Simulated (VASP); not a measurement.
## SnS2 (Berndtite-2T): GW quasiparticle gap

Aim: the quasiparticle gap of SnS2 (Berndtite-2T), and what it costs to get it. The cell is of the CdI2 type, one of the forms listed for this formula. The start is a cell from a database of measured crystal structures.

Calculated with VASP 6.6.1; PBE; plane waves and PAW (Sn_d_GW, S_GW), in the first sound run; inputs show where later runs differ.

The database entry behind the starting cell differs from later determinations by our own check (c about 0.5 % short), so it need not match the best structure at ambient conditions.

**1. The starting structure**

It takes space group P-3m1 (No. 164, trigonal). The conventional cell has a = 3.639 Å, b = 3.639 Å, c = 5.868 Å, α = 90.00°, β = 90.00°, γ = 120.00°. Sn has 6 S at 2.56 Å nearest. Nearest to S lie 3 Sn at 2.56 Å. Farther neighbours and most contacts between anions are not listed.

**2. Ground state**

The orbitals come from a self-consistent PBE run with a tight EDIFF and a narrow smearing. KPOINTS_OPT adds the bands along a path, which shows whether the mesh holds the band edges.

File INCAR:

```
SYSTEM = SnS2
PREC = Accurate
ENCUT = 330
EDIFF = 1E-08
NELM = 100
ISMEAR = 0
SIGMA = 0.01
LREAL = .FALSE.
ALGO = Normal
GGA = PE
NBANDS = 19
LORBIT = 11
LWAVE = .TRUE.
LCHARG = .FALSE.
KPAR = 8
```

File POSCAR:

```
SnS2
1.0
    3.6390000000      0.0000000000      0.0000000000
   -1.8195000000      3.1514664444      0.0000000000
    0.0000000000      0.0000000000      5.8680000000
Sn S
1 2
Direct
    0.0000000000      0.0000000000      0.0000000000
    0.3333333333      0.6666666667      0.2500000000
    0.6666666667      0.3333333333      0.7500000000
```

File KPOINTS:

```
Automatic mesh
0
Gamma
6 6 4
0 0 0
```

File KPOINTS_OPT:

```
Line mode
12
Line-mode
Reciprocal
  0.00000000   0.00000000   0.00000000 GAMMA
  0.50000000   0.00000000   0.00000000 M

  0.50000000   0.00000000   0.00000000 M
  0.33333333   0.33333333   0.00000000 K

  0.33333333   0.33333333   0.00000000 K
  0.00000000   0.00000000   0.00000000 GAMMA

  0.00000000   0.00000000   0.00000000 GAMMA
  0.00000000   0.00000000   0.50000000 A

  0.00000000   0.00000000   0.50000000 A
  0.50000000   0.00000000   0.50000000 L

  0.50000000   0.00000000   0.50000000 L
  0.33333333   0.33333333   0.50000000 H

  0.33333333   0.33333333   0.50000000 H
  0.00000000   0.00000000   0.50000000 A

  0.50000000   0.00000000   0.50000000 L
  0.50000000   0.00000000   0.00000000 M

  0.33333333   0.33333333   0.00000000 K
  0.33333333   0.33333333   0.50000000 H
```

The projector-augmented-wave data sets are Sn_d_GW and S_GW (PBE family, release 64).

Command:

```bash
$ mpirun -np 8 vasp_std
```

The program printed:

```text
[banner, memory and clock lines left out]
running    8 mpi-ranks, on    1 nodes
 distrk:  each k-point on    1 cores,    8 groups
 distr:  one band on    1 cores,    1 groups

 POSCAR found type information on POSCAR SnS
 POSCAR found :  2 types and       3 ions
|                                                                             |
|           W    W    AA    RRRRR   N    N  II  N    N   GGGG   !!!           |
|           W    W   A  A   R    R  NN   N  II  NN   N  G    G  !!!           |
|           W    W  A    A  R    R  N N  N  II  N N  N  G       !!!           |
|           W WW W  AAAAAA  RRRRR   N  N N  II  N  N N  G  GGG   !            |
|           WW  WW  A    A  R   R   N   NN  II  N   NN  G    G                |
|           W    W  A    A  R    R  N    N  II  N    N   GGGG   !!!           |
|                                                                             |
|     For optimal performance we recommend to set                             |
|       NCORE = 2 up to number-of-cores-per-socket                            |
|     NCORE specifies how many cores store one orbital (NPAR=cpu/NCORE).      |
|     This setting can greatly improve the performance of VASP for DFT.       |
|     The default, NCORE=1 might be grossly inefficient on modern             |
|     multi-core architectures or massively parallel machines. Do your        |
|     Unfortunately you need to use the default for GW and RPA                |
|     calculations (for HF NCORE is supported but not extensively tested      |
|     yet).                                                                   |
|                                                                             |

 LDA part: xc-table for (Slater+PW92), standard interpolation
 POSCAR, INCAR and KPOINTS ok, starting setup
 FFT: planning ... GRIDC
 FFT: planning ... GRID_SOFT
 FFT: planning ... GRID
 WAVECAR not read
 entering main loop
       N       E                     dE             d eps       ncg     rms          rms(c)
DAV:   1     0.140565305473E+03    0.14057E+03   -0.90347E+03  1338   0.464E+03
DAV:   2    -0.194281926829E+01   -0.14251E+03   -0.13780E+03  1568   0.723E+02
DAV:   3    -0.132954980356E+02   -0.11353E+02   -0.11298E+02  1480   0.108E+02
DAV:   4    -0.136317217601E+02   -0.33622E+00   -0.33563E+00  1720   0.143E+01
DAV:   5    -0.136387082485E+02   -0.69865E-02   -0.69835E-02  1324   0.163E+00    0.911E+00
DAV:   6    -0.131429007510E+02    0.49581E+00   -0.10237E+00  1504   0.363E+01    0.558E+00
DAV:   7    -0.131071698717E+02    0.35731E-01   -0.28611E-01  1374   0.739E+00    0.222E+00
DAV:   8    -0.131073824741E+02   -0.21260E-03   -0.30567E-02  1242   0.538E+00    0.160E-01
DAV:   9    -0.131067320325E+02    0.65044E-03   -0.55378E-03  1274   0.207E+00    0.994E-02
DAV:  10    -0.131068892194E+02   -0.15719E-03   -0.11152E-03  1580   0.256E-01    0.402E-02
DAV:  11    -0.131068764149E+02    0.12805E-04   -0.78299E-05  1380   0.753E-02    0.129E-02
DAV:  12    -0.131068866864E+02   -0.10272E-04   -0.17726E-05  1122   0.574E-02    0.438E-03
DAV:  13    -0.131068864896E+02    0.19686E-06   -0.17959E-06  1415   0.291E-02    0.204E-03
DAV:  14    -0.131068865446E+02   -0.54982E-07   -0.35452E-07  1104   0.603E-03    0.739E-04
DAV:  15    -0.131068865278E+02    0.16761E-07   -0.54364E-08  1320   0.413E-03    0.150E-04
DAV:  16    -0.131068865128E+02    0.14978E-07   -0.84456E-09   872   0.820E-04    0.839E-05
DAV:  17    -0.131068865288E+02   -0.15971E-07   -0.11617E-09   688   0.770E-04    0.251E-05
DAV:  18    -0.131068865306E+02   -0.17644E-08   -0.61523E-10   680   0.475E-04
   1 F= -.13106887E+02 E0= -.13106887E+02  d E =-.594060E-63
 Start KPOINTS_OPT (optional k-point list driver)
k-point batch [1-24\108]
       N       E                     dE             ncg
DAV:   1    -0.660295665519E+03   -0.13723E+05     1278
DAV:   2    -0.421947536812E+04   -0.35592E+04     1581
DAV:   3    -0.451852380059E+04   -0.29905E+03     1498
DAV:   4    -0.452720528625E+04   -0.86815E+01     1584
DAV:   5    -0.452781273062E+04   -0.60744E+00     1490
DAV:   6    -0.452784042223E+04   -0.27692E-01     1608
DAV:   7    -0.452784084887E+04   -0.42664E-03     1360
DAV:   8    -0.452784086632E+04   -0.17458E-04     1584
DAV:   9    -0.452784086707E+04   -0.74273E-06     1344
DAV:  10    -0.452784086712E+04   -0.54853E-07     1312
DAV:  11    -0.452784086713E+04   -0.36598E-08      928
[...]
k-point batch [97-108\108]
       N       E                     dE             ncg
DAV:   1     0.788549233652E+04   -0.97884E+04      670
DAV:   2     0.625074777531E+04   -0.16347E+04      744
DAV:   3     0.611224715131E+04   -0.13850E+03      762
DAV:   4     0.610860449359E+04   -0.36427E+01      808
DAV:   5     0.610837181756E+04   -0.23268E+00      728
DAV:   6     0.610836245300E+04   -0.93646E-02      808
DAV:   7     0.610836234614E+04   -0.10687E-03      712
DAV:   8     0.610836234180E+04   -0.43316E-05      784
DAV:   9     0.610836234165E+04   -0.15233E-06      688
DAV:  10     0.610836234165E+04   -0.68421E-08      592
 writing wavefunctions
```

Wall time 24 s (8 MPI ranks of AMD EPYC 7R43, shared host); peak memory 1.2 GiB.

The logs omit lines about the potential files and the build; timing stands in the text.

From OUTCAR (step 2):

```text
ion  position               nearest neighbor table
   1  0.000  0.000  0.000-   2 2.56   3 2.56   3 2.56   2 2.56   3 2.56   2 2.56
   2  0.333  0.667  0.250-   1 2.56   1 2.56   1 2.56
   3  0.667  0.333  0.750-   1 2.56   1 2.56   1 2.56

  LATTYP: Found a hexagonal cell.
 ALAT       =     3.6390000000
 C/A-ratio  =     1.6125309151

 Subroutine GETGRP returns: Found 12 space group operations
 (whereof 12 operations were pure point group operations)

The static configuration has the point symmetry D_3d.

 Found     24 irreducible k-points:

   k-points           NKPTS =     24   k-points in BZ     NKDIM =     24   number of bands    NBANDS=     19

   dimension x,y,z NGX =    24 NGY =   24 NGZ =   36
   dimension x,y,z NGXF=    48 NGYF=   48 NGZF=   72

   ENCUT  =  330.0 eV  24.25 Ry    4.92 a.u.   5.39  5.39  8.69*2*pi/ulx,y,z

   NELECT =      26.0000    total number of electrons

 k-points in reciprocal lattice and weights: Automatic mesh
   0.00000000  0.00000000  0.00000000       0.007
   0.16666667  0.00000000  0.00000000       0.042
   0.33333333  0.00000000  0.00000000       0.042
   0.50000000  0.00000000  0.00000000       0.021
   0.16666667  0.16666667  0.00000000       0.042
   0.33333333  0.16666667  0.00000000       0.083
   0.33333333  0.33333333  0.00000000       0.014
   0.00000000  0.00000000  0.25000000       0.014
   0.16666667  0.00000000  0.25000000       0.042
[...]
0.33333333  0.16666667  0.50000000       0.083
   0.33333333  0.33333333  0.50000000       0.014

 average (electrostatic) potential at core
       1 -76.3597       2 -89.9074       3 -89.9074

 E-fermi :   3.9867

 k-point     1 :       0.0000    0.0000    0.0000
  band No.  band energies     occupation
    ...
      9       3.2089      2.00000
     10       3.2089      2.00000
     11       3.4905      2.00000
     12       3.4905      2.00000
     13       3.8703      2.00000
     14       5.8352      0.00000
     15       7.5138      0.00000
     16       9.2987      0.00000
     17       9.2987      0.00000
     18      12.7769      0.00000
    ...

 k-point     2 :       0.1667    0.0000    0.0000
  band No.  band energies     occupation
    ...
      9       1.3257      2.00000
     10       2.4383      2.00000
     11       2.4593      2.00000
     12       3.7298      2.00000
     13       3.8247      2.00000
     14       6.7748      0.00000
     15       8.3427      0.00000
     16       9.3770      0.00000
     17       9.7874      0.00000
     18      11.7368      0.00000
    ...

 k-point     3 :       0.3333    0.0000    0.0000
  band No.  band energies     occupation
    ...
      9      -0.1233      2.00000
     10       1.1383      2.00000
     11       1.6075      2.00000
     12       3.3904      2.00000
     13       3.6465      2.00000
     14       5.9976      0.00000
     15       8.5686      0.00000
     16      10.0794      0.00000
     17      10.1878      0.00000
     18      11.1081      0.00000
    ...

  Total        1.6415087      1.6415087      1.4385084     -0.0000000     -0.0000000     -0.0000000
  in kB       39.0812935     39.0812935     34.2482310     -0.0000000     -0.0000000     -0.0000000
  external PRESSURE =      37.4702727 kB  Pullay stress =       0.0000000 kB

  energy-cutoff  :      330.00
  volume of cell :       67.30
      direct lattice vectors                 reciprocal lattice vectors
     3.639000000  0.000000000  0.000000000     0.274800769  0.158656298  0.000000000
    -1.819500000  3.151466444  0.000000000     0.000000000  0.317312596  0.000000000
     0.000000000  0.000000000  5.868000000     0.000000000  0.000000000  0.170415815

 POSITION                                       TOTAL-FORCE (eV/Angst)
 -----------------------------------------------------------------------------------
      0.00000      0.00000      0.00000         0.000000      0.000000      0.000000
     -0.00000      2.10098      1.46700         0.000000      0.000000      0.245259
      1.81950      1.05049      4.40100        -0.000000     -0.000000     -0.245259
 -----------------------------------------------------------------------------------
    total drift:                               -0.000000      0.000000      0.000000

  FREE ENERGIE OF THE ION-ELECTRON SYSTEM (eV)
  ---------------------------------------------------
  free  energy   TOTEN  =       -13.1068865306 eV

  energy  without entropy=      -13.1068865306  energy(sigma->0) =      -13.10688653

 total charge
# of ion       s       p       d       f       tot
--------------------------------------------------
    1        0.968   0.987  10.226   0.054  12.235
    2        1.361   2.314   0.031   0.000   3.705
    3        1.361   2.314   0.031   0.000   3.705
--------------------------------------------------
tot          3.689   5.616  10.287   0.054  19.646

[... 3 further parts left out ...]
```

This step gave:

```
free energy (TOTEN)               : -13.11 eV
Fermi energy                      : 3.987 eV
pressure                          : 3.747 GPa
least gap on mesh and path        : 1.416 eV
least direct gap on mesh and path : 1.939 eV
```

The highest empty bands on the path are converged less tightly, to about 0.1 eV. The electronic bands at the labelled points (eV, zero at the valence-band top; v1 is the highest filled band, c1 the lowest empty one):

```tsv
point	v4	v3	v2	v1	c1	c2	c3	c4
Γ	-0.67	-0.39	-0.39	-0.01	1.95	3.63	5.42	5.42
0.45 of the way	-2.01	-1.78	-0.16	-0.15	2.73	4.64	6.11	6.12
M	-2.78	-2.59	-1.06	-0.31	1.71	4.46	5.92	6.11
0.45 of the way	-3.15	-2.73	-1.10	-1.10	2.08	5.61	5.96	6.70
K	-3.60	-3.26	-1.44	-1.44	2.03	6.97	6.97	7.77
0.45 of the way	-3.42	-1.49	-1.34	-0.24	2.69	5.87	5.96	6.52
Γ	-0.67	-0.39	-0.39	-0.01	1.95	3.63	5.42	5.42
0.55 of the way	-0.73	-0.73	-0.30	-0.30	2.72	3.68	5.27	5.27
A	-0.76	-0.76	-0.25	-0.25	3.11	3.72	5.16	5.16
0.55 of the way	-1.86	-1.70	-1.27	-0.46	2.21	5.11	6.25	6.53
L	-2.43	-1.84	-0.76	-0.67	1.49	4.67	5.52	6.35
0.55 of the way	-3.59	-2.73	-0.57	-0.39	2.48	5.23	5.82	6.41
H	-4.13	-3.64	-0.37	-0.37	3.06	5.35	5.35	7.09
0.45 of the way	-2.83	-1.93	-0.80	-0.80	2.75	5.38	6.38	6.39
A	-0.76	-0.76	-0.25	-0.25	3.11	3.72	5.16	5.16
jump to L	-2.43	-1.84	-0.76	-0.67	1.49	4.67	5.52	6.35
0.55 of the way	-2.53	-2.45	-0.77	-0.46	1.48	4.53	6.22	6.44
M	-2.78	-2.59	-1.06	-0.31	1.71	4.46	5.92	6.11
jump to K	-3.60	-3.26	-1.44	-1.44	2.03	6.97	6.97	7.75
0.45 of the way	-3.86	-3.43	-0.97	-0.97	2.44	6.20	6.20	7.47
H	-4.13	-3.64	-0.37	-0.37	3.06	5.35	5.35	7.09
```

Of the projections kept (Sn, S), the largest for each band there; the rest of the weight can lie on other orbitals:

```tsv
point	v4	v3	v2	v1	c1	c2	c3	c4
Γ	S 0.79	S 0.89	S 0.89	S 0.90	S 0.52	Sn 0.60	Sn 0.72	Sn 0.72
M	S 0.78	S 0.68	S 0.86	S 0.90	Sn 0.52	Sn 0.56	S 0.63	Sn 0.59
K	S 0.69	S 0.64	S 0.90	S 0.90	S 0.51	S 0.61	S 0.61	S 0.51
Γ	S 0.79	S 0.89	S 0.89	S 0.90	S 0.52	Sn 0.60	Sn 0.72	Sn 0.72
A	S 0.80	S 0.80	S 0.89	S 0.89	S 0.53	Sn 0.63	Sn 0.74	Sn 0.74
L	S 0.67	S 0.76	S 0.88	S 0.90	Sn 0.51	S 0.62	Sn 0.62	S 0.51
```

The electronic bands as a text plot (rows in eV, shown from -7.2 to 5.2 only):

```
    4.9 |    +             ++        ++++++++        +  ++
    4.4 |  ++ ++++                  +                 +   +++
    3.9 |++                  +++++++                   ++
    3.3 |                         +++                 +++
    2.8 |  ++            ++++    +   +       +++++++++         ++
    2.3 |++  +     +  +++    + ++     ++                     ++
    1.8 |     +++++ ++        +         ++ ++              ++
    1.3 |                                 +              ++
    0.8 |
    0.3 |*                  **
   -0.3 |*********      **** ***********    ******    *** ***   *
   -0.8 |**   *** *    *  ***********   ******   ***********  **
   -1.3 | **     ******  **      *  ****             **     **
   -1.8 |   **        ***   *     **********       ** ****
   -2.3 |  * ****          **        *  *** *     * **   ***
   -2.8 |     ******* **  **          *    * *   * * *     **
   -3.4 |   *      ********            *    * * *** *        ***
   -3.9 |    **    ** ***                    **** **         ****
   -4.4 |      ****               **    **   ** **     **  **
   -4.9 |                        *  **    ***        **  **
   -5.4 |****              ******     **            *
   -5.9 |    *           **                        *
   -6.5 |     **        *               *        **
   -7.0 |       ********                 ********        ********
         Γ      M    K        Γ   A       L    H       A|L M|K  H
```

The cell has a gap of 1.42 eV on mesh and path and a pressure of +3.7 GPa, which holds the misfit of the given cell and coordinates with this functional, and any error of cutoff, mesh and data sets. Spin-orbit coupling is left out, which can shift or reorder these edges. Forces of up to 0.25 eV/Å remain in these settings.

**3. Empty bands**

The next step needs empty bands that the ground-state run didn't converge, so the Hamiltonian is diagonalised exactly for NBANDS bands, in a single step. LOPTICS writes the k-derivatives of the orbitals (WAVEDER), which give the long-wavelength limit of the screening.

File INCAR:

```
SYSTEM = SnS2
PREC = Accurate
ENCUT = 330
ISMEAR = 0
SIGMA = 0.01
LREAL = .FALSE.
GGA = PE
NBANDS = 160
ALGO = Exact
NELM = 1
LWAVE = .TRUE.
LCHARG = .FALSE.
LOPTICS = .TRUE.
NEDOS = 1000
CSHIFT = 0.1
```

POSCAR is that of step 2.

KPOINTS is that of step 2.

Command:

```bash
$ mpirun -np 8 vasp_std
```

The program printed:

```text
[banner, memory and clock lines left out]
running    8 mpi-ranks, on    1 nodes
 distrk:  each k-point on    8 cores,    1 groups
 distr:  one band on    1 cores,    8 groups

 POSCAR found type information on POSCAR SnS
 POSCAR found :  2 types and       3 ions
 [... a notice as in an earlier step ...]

 LDA part: xc-table for (Slater+PW92), standard interpolation
 found WAVECAR, reading the header
  number of bands has changed, file:    19 present:   160
  trying to continue reading WAVECAR, but it might fail
 POSCAR, INCAR and KPOINTS ok, starting setup
 FFT: planning ... GRIDC
 FFT: planning ... GRID_SOFT
 FFT: planning ... GRID
 reading WAVECAR
 random initialization beyond band           19
 the WAVECAR file was read successfully
 initial charge from wavefunction
 entering main loop
       N       E                     dE             d eps       ncg     rms          rms(c)
DIA:   1    -0.131068865285E+02   -0.13107E+02    0.00000E+00     0   0.000E+00
   1 F= -.13106887E+02 E0= -.13106887E+02  d E =-.493305E-18
 writing wavefunctions
 optical routines
 imaginary and real dielectric function
 recalculating local potential from charge density
 direction            1
 direction            2
 direction            3
```

Elapsed: 18 s, on 8 MPI ranks; peak memory 1.2 GiB.

From OUTCAR (step 3):

```text
The static configuration has the point symmetry D_3d.

 Found     24 irreducible k-points:

   k-points           NKPTS =     24   k-points in BZ     NKDIM =     24   number of bands    NBANDS=    160

   NELECT =      26.0000    total number of electrons

 E-fermi :   3.9269

  Total        1.6416111      1.6416111      1.4386501     -0.0000000      0.0000000      0.0000000
  in kB       39.0837300     39.0837300     34.2516039     -0.0000000      0.0000000      0.0000000
  external PRESSURE =      37.4730213 kB  Pullay stress =       0.0000000 kB

 POSITION                                       TOTAL-FORCE (eV/Angst)
 -----------------------------------------------------------------------------------
      0.00000      0.00000      0.00000        -0.000000      0.000000      0.000000
     -0.00000      2.10098      1.46700         0.000000      0.000000      0.245250
      1.81950      1.05049      4.40100         0.000000     -0.000000     -0.245250
 -----------------------------------------------------------------------------------
    total drift:                               -0.000000      0.000000      0.000000

  FREE ENERGIE OF THE ION-ELECTRON SYSTEM (eV)
  ---------------------------------------------------
  free  energy   TOTEN  =       -13.1068865285 eV

  energy  without entropy=      -13.1068865285  energy(sigma->0) =      -13.10688653

 plasma frequency squared (from intraband transitions) (eV^2)
  --------------------------------------------------------------------------------------
       0.000      -0.000       0.000
      -0.000       0.000       0.000
       0.000       0.000       0.000

[... 13 parts as in an earlier step ...]

[... 1 further part left out ...]
```

The gap is read on the k-mesh alone, so it is an upper bound where the band edges lie off the mesh.

A gap read on the k-mesh alone can miss the band edges.

Numbers from this step:

```
gap on the k-mesh              : 1.461 eV
least direct gap on the k-mesh : 1.940 eV
```

WAVECAR now holds 160 bands for 26 electrons. Its independent-particle dielectric tensor has xx, yy, zz = 9.5, 9.5, 8.5 on this mesh, which isn't tested for convergence in mesh or bands and lacks local fields.

(Continued in part 2 of 3.)

[Lines on the potential files, build, host, timing and source positions are cut from VASP's logs without a mark.]

[Logs are printed without paths, hosts, clocks, repeated set-up lines and the standing remarks that a program may print on its own settings, such as how far it seeks lower states.]

[Hosts, paths, dates, database ids (printed as entryN), source tags and the programs' standing remarks are cut or masked in the printed files.]

[Pressures printed for these runs are not shown converged in the cutoff: they can be off by several GPa and have the wrong sign.]

[In band tables of VASP the shares of atoms and orbitals are scaled to a sum of 1 inside the atoms' spheres.]
